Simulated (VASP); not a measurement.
A run of VASP 6.6.1 is set up as follows.

File INCAR:

```
SYSTEM = InPt
PREC = Accurate ; ENCUT = 600
EDIFF = 1E-7 ; ISMEAR = -1
SIGMA = 0.05 ; LREAL = .False.
LASPH = .True. ; NELM = 60
ALGO = Normal ; ISIF = 3
LWAVE = .False. ; LCHARG = .False.
IBRION = 2 ; NSW = 60
EDIFFG = -0.01 ; PSTRESS = 100
```

KPOINTS

```
Automatic mesh
0
Gamma
  10 10 10
  0 0 0
```

The input POSCAR:

```
InPt
1.0
    1.5824430615      0.9136239275      4.3286344515
   -1.5824430615      0.9136239275      4.3286344515
    0.0000000000     -1.8272478551      4.3286344515
Pt In
1 1
Direct
    0.0000000000      0.0000000000      0.0000000000
    0.5000000000      0.5000000000      0.5000000000
```

Potentials or basis: VASP PAW LDA potentials, release 64 (Pt, In_d).

The run is started by

```bash
$ cat potpaw_LDA.64/Pt/POTCAR potpaw_LDA.64/In_d/POTCAR > POTCAR
$ mpirun -np 1 vasp_std > vasp.out
```

Question: Estimate the space group after relaxing (to 0.05 Å).

Answer: R-3m (No. 166).

Question: What does it give for the band gap on the k mesh?

Answer: None (metal or under the smearing width).

Question: What does it give for the relaxed volume?

Answer: 16.47 Å³/atom.

Final structure:
```
Pt In
1.0
     1.49497    0.86312    4.25440
    -1.49497    0.86312    4.25440
     0.00000   -1.72624    4.25440
Pt In
1 1
Direct
  0.00000 0.00000 0.00000
  0.50000 0.50000 0.50000
```

Caveat: the cell is relaxed towards a set pressure, so the enthalpy falls and the energy may rise. The run has no spin-orbit coupling, so splittings on Pt are missing.

Run time: the LDA cell relaxation behind this (2 atoms in its input) needed 9.1 min of wall time on one MPI rank of AMD EPYC 9R45 (Zen 5). The host was shared with other jobs, which can slow a run.
